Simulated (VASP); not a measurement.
# MnSi (Cmmm) in VASP: relaxation of cell and atoms with PBE

Aim: the relaxation of cell and atoms of MnSi with PBE.

Program: VASP 6.6.1. These are calculated values, not measurements. Logs are shortened: lines on timing, memory, paths and dates and some standing lists are left out, and cuts for length are marked.

## Step 1: The cell of the first run

It takes space group Cmmm (No. 65, orthorhombic). The conventional cell has a = 3.051 Å, b = 4.289 Å, c = 4.337 Å, α = 90.00°, β = 90.00°, γ = 90.00°. Mn (site symmetry mmm) has 6 Mn at 2.63 to 3.05 Å and 8 Si at 2.65 to 3.05 Å within 3.5 Å. Si (site symmetry mmm) has 6 Si at 2.63 to 3.05 Å and 8 Mn at 2.65 to 3.05 Å within 3.5 Å.

## Step 2: Relaxation of cell and atoms, PBE, collinear spin, ferromagnetic start

Contents of INCAR:

```
PREC     = Accurate       # precision mode
ENCUT    = 500            # plane-wave cutoff, eV
EDIFF    = 1E-7           # SCF threshold, eV
ISMEAR   = 0              # smearing method
SIGMA    = 0.2            # smearing width, eV
LREAL    = F              # projectors in reciprocal space
LASPH    = T              # aspherical terms in the spheres
NELM     = 200            # most SCF steps
ALGO     = Normal         # electronic algorithm
ISIF     = 3              # what is computed and relaxed
LWAVE    = F              # write WAVECAR
LCHARG   = F              # write CHGCAR
ISPIN    = 2              # spin polarisation
MAGMOM   = 4 0            # initial moments
LORBIT   = 11             # projections on sites
LMAXMIX  = 4              # l up to which the mixer works
GGA      = PE             # functional
IBRION   = 2              # ionic algorithm
NSW      = 36             # ionic steps
EDIFFG   = -0.08          # ionic threshold
GGA_COMPAT= F            
NELMIN   = 4
```

Contents of KPOINTS:

```
regular mesh
0
Gamma
  8 8 5
```

Contents of POSCAR:

```
MnSi
1.0
    1.5254574800     -2.1443417200      0.0000000000
    1.5254574800      2.1443417200      0.0000000000
    0.0000000000      0.0000000000      4.3370106400
Mn Si
1 1
Direct
    0.0000000000      0.0000000000      0.0000000000
    0.5000000000      0.5000000000      0.5000000000
```

Potentials or basis: VASP PAW PBE potentials, release 64 (Mn_pv, Si).

The run is started by

```sh
cat potpaw_PBE.64/Mn_pv/POTCAR potpaw_PBE.64/Si/POTCAR > POTCAR
mpirun -np 1 vasp_std > vasp.out
```

OUTCAR:

```text
PREC = Accurate
   ENCUT = 500
   EDIFF = 1E-7
   ISMEAR = 0
   LREAL = F
   LASPH = T
   NELM = 200
   ISIF = 3
   ISPIN = 2
   LORBIT = 11
   GGA = PE
   IBRION = 2
   NSW = 36
   EDIFFG = -0.08
   NELMIN = 4

 ion  position               nearest neighbor table
   1  0.000  0.000  0.000-   2 2.65   2 2.65   2 2.65   2 2.65   2 3.05   2 3.05   2 3.05   2 3.05

   2  0.500  0.500  0.500-   1 2.65   1 2.65   1 2.65   1 2.65   1 3.05   1 3.05   1 3.05   1 3.05

  LATTYP: Found a base centered orthorhombic cell.
 ALAT       =     3.0509149600
 B/A-ratio  =     1.4057040253
 C/A-ratio  =     1.4215442570

  Lattice vectors:

 A1 = (   1.5254574800,  -2.1443417200,   0.0000000000)
 A2 = (   1.5254574800,   2.1443417200,   0.0000000000)
 A3 = (   0.0000000000,   0.0000000000,   4.3370106400)

Analysis of symmetry for initial positions (statically):
=====================================================================
 Subroutine PRICEL returns:
 Original cell was already a primitive cell.

 Routine SETGRP: Setting up the symmetry group for a
 base centered orthorhombic supercell.

 Subroutine GETGRP returns: Found  8 space group operations
 (whereof  8 operations were pure point group operations)
 out of a pool of  8 trial point group operations.

The static configuration has the point symmetry D_2h.

Analysis of symmetry for dynamics (positions and initial velocities):
=====================================================================
 Subroutine PRICEL returns:
 Original cell was already a primitive cell.

 Routine SETGRP: Setting up the symmetry group for a
 base centered orthorhombic supercell.

 Subroutine GETGRP returns: Found  8 space group operations
 (whereof  8 operations were pure point group operations)
 out of a pool of  8 trial point group operations.

The dynamic configuration has the point symmetry D_2h.

Analysis of structural, dynamic, and magnetic symmetry:
=====================================================================
 Subroutine PRICEL returns:
 Original cell was already a primitive cell.

 Routine SETGRP: Setting up the symmetry group for a
 base centered orthorhombic supercell.

 Subroutine GETGRP returns: Found  8 space group operations
 (whereof  8 operations were pure point group operations)
 out of a pool of  8 trial point group operations.

The overall configuration has the point symmetry D_2h.

 Subroutine INISYM returns: Found  8 space group operations
 (whereof  8 operations are pure point group operations),
 and found     1 'primitive' translations

----------------------------------------------------------------------------------------

                                     Primitive cell

  volume of cell :      28.3736

  direct lattice vectors                    reciprocal lattice vectors
     1.525457480 -2.144341720  0.000000000     0.327770526 -0.233171791  0.000000000
     1.525457480  2.144341720  0.000000000     0.327770526  0.233171791  0.000000000
     0.000000000  0.000000000  4.337010640     0.000000000  0.000000000  0.230573564

  length of vectors
     2.631581641  2.631581641  4.337010640     0.402246941  0.402246941  0.230573564

  position of ions in fractional coordinates (direct lattice)
     0.000000000  0.000000000  0.000000000
     0.500000000  0.500000000  0.500000000

  ion indices of the primitive-cell ions
   primitive index   ion index
                 1           1
                 2           2

----------------------------------------------------------------------------------------

 KPOINTS: regular mesh

Automatic generation of k-mesh.
 Grid dimensions read from file:
 generate k-points for:    8    8    5

 Generating k-lattice:

  Cartesian coordinates                     Fractional coordinates (reciprocal lattice)
     0.040971316 -0.029146474  0.000000000     0.125000000 -0.000000000  0.000000000
     0.040971316  0.029146474  0.000000000    -0.000000000  0.125000000  0.000000000
     0.000000000  0.000000000  0.046114713     0.000000000  0.000000000  0.200000000

  Length of vectors
     0.050280868  0.050280868  0.046114713

  Shift w.r.t. Gamma in fractional coordinates (k-lattice)
     0.000000000  0.000000000  0.000000000

 Subroutine IBZKPT returns following result:
 ===========================================

 Found     63 irreducible k-points:

 Following reciprocal coordinates:
            Coordinates               Weight
  0.000000  0.000000  0.000000      1.000000
  0.125000  0.000000  0.000000      4.000000
  0.250000  0.000000  0.000000      4.000000
  0.375000  0.000000  0.000000      4.000000
  0.500000  0.000000  0.000000      2.000000
  0.125000  0.125000  0.000000      2.000000
[... 16 lines left out ...]
  0.125000  0.000000  0.200000      8.000000
  0.250000  0.000000  0.200000      8.000000
 [... further k-points ...]
   k-points           NKPTS =     63   k-points in BZ     NKDIM =     63   number of bands    NBANDS=     14
   number of dos      NEDOS =    301   number of ions     NIONS =      2
   total plane-waves  NPLWV =  12800
   dimension x,y,z NGX =    20 NGY =   20 NGZ =   32
   dimension x,y,z NGXF=    40 NGYF=   40 NGZF=   64
   ions per type =               1   1
   NGX,Y,Z   is equivalent  to a cutoff of  12.63, 12.63, 12.27 a.u.
   NGXF,Y,Z  is equivalent  to a cutoff of  25.27, 25.27, 24.53 a.u.
 SYSTEM =  unknown system
   PREC   = accura    normal or accurate (medium, high low for compatibility)
   ISTART =      0    job   : 0-new  1-cont  2-samecut
   ICHARG =      2    charge: 1-file 2-atom 10-const
   ISPIN  =      2    spin polarized calculation?
   LNONCOLLINEAR =      F non collinear calculations
   LSORBIT =      F    spin-orbit coupling
   LASPH  =      T    aspherical Exc in radial PAW
   ENCUT  =  500.0 eV  36.75 Ry    6.06 a.u.   4.80  4.80  7.91*2*pi/ulx,y,z
   NELM   =    200;   NELMIN=  4; NELMDL= -5     # of ELM steps
   EDIFF  = 0.1E-06   stopping-criterion for ELM
   LREAL  =      F    real-space projection
   EDIFFG = -.8E-01   stopping-criterion for IOM
   NSW    =     36    number of steps for IOM
   IBRION =      2    ionic relax: 0-MD 1-quasi-New 2-CG
   NFREE  =      1    steps in history (QN), initial steepest desc. (CG)
   ISIF   =      3    stress and relaxation
   ISYM   =      2    0-nonsym 1-usesym 2-fastsym
   POTIM  = 0.5000    time-step for ionic-motion
   TEBEG  =    0.0;   TEEND  =   0.0 temperature during run
   PSTRESS=    0.0 pullay stress
   NELECT =      17.0000    total number of electrons
   NUPDOWN=      -1.0000    fix difference up-down
   EMIN   =  10.00;   EMAX   =-10.00  energy-range for DOS
   EFERMI =   0.00;   METHOD = LEGACY
   ISMEAR =     0;   SIGMA  =   0.20  broadening in eV -4-tet -1-fermi 0-gaus
   EFERMI_NEDOS =   21; number of points for ismear=-14 and -15
   IALGO  =     38    algorithm
   IMIX   =      4    mixing-type and parameters
     AMIX     =   0.40;   BMIX     =  1.00
     AMIX_MAG =   1.60;   BMIX_MAG =  1.00
  volume/ion in A,a.u.               =      14.19        95.74
  Fermi-wavevector in a.u.,A,eV,Ry     =   1.380129  2.608065 25.915771  1.904755
  Thomas-Fermi vector in A             =   2.505034
   LORBIT       =     11    0 simple, 1 ext, 2 COOP (PROOUT), +10 PAW based schemes
   GGA     = PE    functional components
   LHFCALC =     F    Hartree Fock is set to
   AEXX    =    0.0000 exact exchange contribution
   IVDW    =     0    specifies the selected vdW correction
   LEPSILON=     F    determine dielectric tensor
   LRPA    =     F    only Hartree local field effects (RPA)
 conjugate gradient relaxation of ions
 spin polarized calculation
 Gauss-broadening in eV      SIGMA  =   0.20
  energy-cutoff  :      500.00
  volume of cell :       28.37
 maximum number of plane-waves:       731
   NGX =  9   NGY =  9   NGZ = 15

--------------------------------------- Ionic step        1  -------------------------------------------

 number of electron      17.0000008 magnetization       2.7026571

 Free energy of the ion-electron system (eV)
  ---------------------------------------------------
  ext. energy  EPLUGINS =         0.00000000
  ---------------------------------------------------
  free energy    TOTEN  =       -14.18954552 eV

  energy without entropy =      -14.16132211  energy(sigma->0) =      -14.17543382

 E-fermi :   9.0248     XC(G=0): -11.7908

 val. band max:        9.0184674745   @ k =  -0.3750   0.3750   0.4000
 cond. band min:       9.0353093727   @ k =   0.3750   0.3750   0.4000
 fundamental gap:      0.0168418982
 Fermi energy:         9.0247766794

 spin component 1

 k-point     1 :       0.0000    0.0000    0.0000
  band No.  band energies     occupation
      1     -40.2543      1.00000
      2     -39.8901      1.00000
      3     -39.7756      1.00000
      4      -3.4382      1.00000
      5       4.7990      1.00000
      6       4.9661      1.00000
      7       6.7137      1.00000
      8       7.8277      1.00000
      9       8.0199      1.00000
     10       8.1385      1.00000
     11       9.8594      0.00000
     12      16.9849      0.00000
[... 910 lines left out ...]
  FREE ENERGIE OF THE ION-ELECTRON SYSTEM (eV)
  ---------------------------------------------------
  free  energy   TOTEN  =       -13.3699000001 eV

  energy  without entropy=      -13.3298660088  energy(sigma->0) =      -13.34988300

[... ionic steps 4 to 9 ...]

--------------------------------------- Ionic step       10  -------------------------------------------

 number of electron      17.0000014 magnetization       0.0000538

------------------------ aborting loop because EDIFF is reached ----------------------------------------
[... 67 lines left out ...]
--------------------------------------- Ionic step       12  -------------------------------------------

 number of electron      17.0000015 magnetization       0.0031022

 Free energy of the ion-electron system (eV)
  ---------------------------------------------------
  ext. energy  EPLUGINS =         0.00000000
  ---------------------------------------------------
  free energy    TOTEN  =       -14.64775687 eV

  energy without entropy =      -14.60664129  energy(sigma->0) =      -14.62719908

 E-fermi :  11.3890     XC(G=0): -12.8243

 val. band max:       11.3835194147   @ k =  -0.2500   0.1250   0.4000
 cond. band min:      11.4057648574   @ k =   0.1250   0.1250   0.4000
 fundamental gap:      0.0222454427
 Fermi energy:        11.3889974805

 spin component 1

 k-point     1 :       0.0000    0.0000    0.0000
  band No.  band energies     occupation
      1     -36.3871      1.00000
      2     -36.3111      1.00000
      3     -36.2654      1.00000
      4      -2.0577      1.00000
      5       7.6673      1.00000
      6       8.4827      1.00000
      7       9.9996      1.00000
      8      10.7345      1.00000
      9      11.1649      0.94348
     10      11.9394      0.00005
     11      15.7138      0.00000
     12      20.3652      0.00000
[... 834 lines left out ...]
  FREE ENERGIE OF THE ION-ELECTRON SYSTEM (eV)
  ---------------------------------------------------
  free  energy   TOTEN  =       -14.6477568702 eV

  energy  without entropy=      -14.6066412859  energy(sigma->0) =      -14.62719908

 reached required accuracy - stopping structural energy minimisation

 total charge

# of ion       s       p       d       tot
------------------------------------------
    1        0.339   6.354   5.320  12.013
    2        0.762   0.870   0.000   1.632
--------------------------------------------------
tot          1.101   7.224   5.320  13.645

 magnetization (x)

# of ion       s       p       d       tot
------------------------------------------
    1        0.000  -0.000   0.004   0.004
    2       -0.000  -0.000   0.000  -0.000
--------------------------------------------------
tot         -0.000  -0.000   0.004   0.004
```

Run time: 5.3 min. Hardware: 1 thread of AMD EPYC 9R45 (Zen 5), shared host; peak memory 0.14 GiB.

Results:

| Item | Value |
| --- | --- |
| Free energy | -14.6478 eV |
| Relaxed volume | 11.54 Å³/atom |
| Relaxed cell | a = 2.629 Å, b = 2.629 Å, c = 3.701 Å, α = 90.00°, β = 90.00°, γ = 115.56° |
| Space group after relaxing (to 0.05 Å) | Cmmm (No. 65) |
| Energy gained by relaxing | 229.1 meV/atom |
| Ionic steps | 12 |
| Pressure after relaxing | 0.4 GPa |
| Net moment | 0.00 μB per cell |
| Valence electrons inside the program's atomic spheres | Mn 12.01; Si 1.63 |

Stress tensor (GPa, compression positive):
```
0.20 0.00 0.00
0.00 0.05 0.00
0.00 0.00 0.83
```

The path:
```csv
step,energy change (eV),largest force (eV/Å),pressure (GPa),volume (Å³)
1,0.0000,0.0000,-13.02,28.37
2,-0.3463,0.0000,-7.93,23.81
3,0.8196,0.0000,84.24,18.29
4,-0.4026,0.0000,-0.27,22.92
5,-0.4071,0.0000,3.02,22.59
6,-0.4381,0.0000,1.85,22.91
7,-0.4381,0.0000,1.85,22.90
8,-0.4499,0.0000,-2.85,23.44
9,-0.4500,0.0000,-2.89,23.44
10,-0.4580,0.0000,-0.90,23.21
11,-0.4581,0.0000,-0.69,23.19
12,-0.4582,0.0000,0.36,23.08
```

Final structure:
```
CELL_PARAMETERS angstrom
1.40172 -2.22398 0.00000
1.40172 2.22398 0.00000
0.00000 0.00000 3.70110
ATOMIC_POSITIONS crystal
Mn 0.00000 0.00000 0.00000
Si 0.50000 0.50000 0.50000
```

Caveat: the starting moments collapsed, and a magnetic state may lie lower; the volume moved by over 15 % at a fixed basis, so the end points are rough; the relaxation stopped at a loose force limit of 0.08 eV/Å, so its end isn't a converged minimum.
